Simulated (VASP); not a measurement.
A run of VASP 6.6.1 is set up as follows.

POSCAR

```
CSO
1.0
    2.6007160000     -3.6278610000      0.0000000000
    2.6007160000      3.6278610000      0.0000000000
   -0.9309900000      0.0000000000      4.1416230000
S O C
1 1 1
Direct
    0.3116820000      0.3116820000      0.9985050000
    0.7837420000      0.7837420000      0.4364290000
    0.5803870000      0.5803870000      0.2483450000
```

Contents of INCAR.step1:

```
SYSTEM = CSO
PREC = Accurate ; ENCUT = 520
EDIFF = 1E-5 ; ISMEAR = 0
SIGMA = 0.02 ; LREAL = .FALSE.
LASPH = .TRUE. ; NELM = 80
ALGO = Normal ; ISIF = 2
LWAVE = .TRUE. ; LCHARG = .FALSE.
NBANDS = 15 ; GGA = PE
KPAR = 4
```

Contents of INCAR.step2:

```
SYSTEM = CSO
PREC = Accurate ; ENCUT = 520
EDIFF = 1E-6 ; ISMEAR = 0
SIGMA = 0.02 ; LREAL = .FALSE.
LASPH = .TRUE. ; NELM = 80
ALGO = Normal ; ISIF = 2
LWAVE = .FALSE. ; LCHARG = .FALSE.
GGA = PE ; LHFCALC = .TRUE.
HFSCREEN = 0.3 ; PRECFOCK = Fast
NBANDS = 15 ; ISTART = 1
KPAR = 4
```

KPOINTS

```
Automatic mesh
0
G
  4 4 4
  0 0 0
```

KPOINTS_OPT

```
path GYFHZIF1,H1Y1XGN,MG
8
line-mode
reciprocal
 0.0000000000  0.0000000000  0.0000000000  G
 0.3784767642  0.3784767642 -0.5459914049  Y

 0.3784767642  0.3784767642 -0.5459914049  Y
 0.4364218653  0.4364218653 -0.4772406493  F

 0.4364218653  0.4364218653 -0.4772406493  F
 0.3205316631  0.3205316631  0.3852578394  H

 0.3205316631  0.3205316631  0.3852578394  H
 0.0000000000  0.0000000000  0.5000000000  Z

 0.0000000000  0.0000000000  0.5000000000  Z
 0.5000000000 -0.5000000000  0.5000000000  I

 0.5000000000 -0.5000000000  0.5000000000  I
 0.5635781347 -0.4364218653  0.4772406493  F1

 0.6794683369 -0.3205316631 -0.3852578394  H1
 0.6215232358 -0.3784767642 -0.4540085951  Y1

 0.6215232358 -0.3784767642 -0.4540085951  Y1
 0.5000000000 -0.5000000000  0.0000000000  X

 0.5000000000 -0.5000000000  0.0000000000  X
 0.0000000000  0.0000000000  0.0000000000  G

 0.0000000000  0.0000000000  0.0000000000  G
 0.5000000000  0.0000000000 -0.5000000000  N

 0.5000000000  0.0000000000  0.0000000000  M
 0.0000000000  0.0000000000  0.0000000000  G
```

Potentials or basis: VASP PAW PBE potentials, release 64 (S, O, C).

The run is started by

```bash
$ cat potpaw_PBE.64/S/POTCAR potpaw_PBE.64/O/POTCAR potpaw_PBE.64/C/POTCAR > POTCAR
$ cp INCAR.step1 INCAR
$ mpirun -np 4 vasp_std > vasp.out
$ cp INCAR.step2 INCAR
$ mpirun -np 4 vasp_std > vasp.out
```

(1) Predict the pressure.

(2) What does it give for the largest force?

Answers

(1) -1.7 GPa.

(2) 1.544 eV/Å.

Caveat: the standard files for N, O and F lose accuracy on very short bonds; the PAW data sets were made with another functional, which shifts forces and pressure a little.

Run time: the HSE03 band structure behind this (3 atoms in its input) took 5.5 min of wall time on 4 MPI ranks of Intel Xeon 6975P-C (Granite Rapids). The host was shared with other jobs.
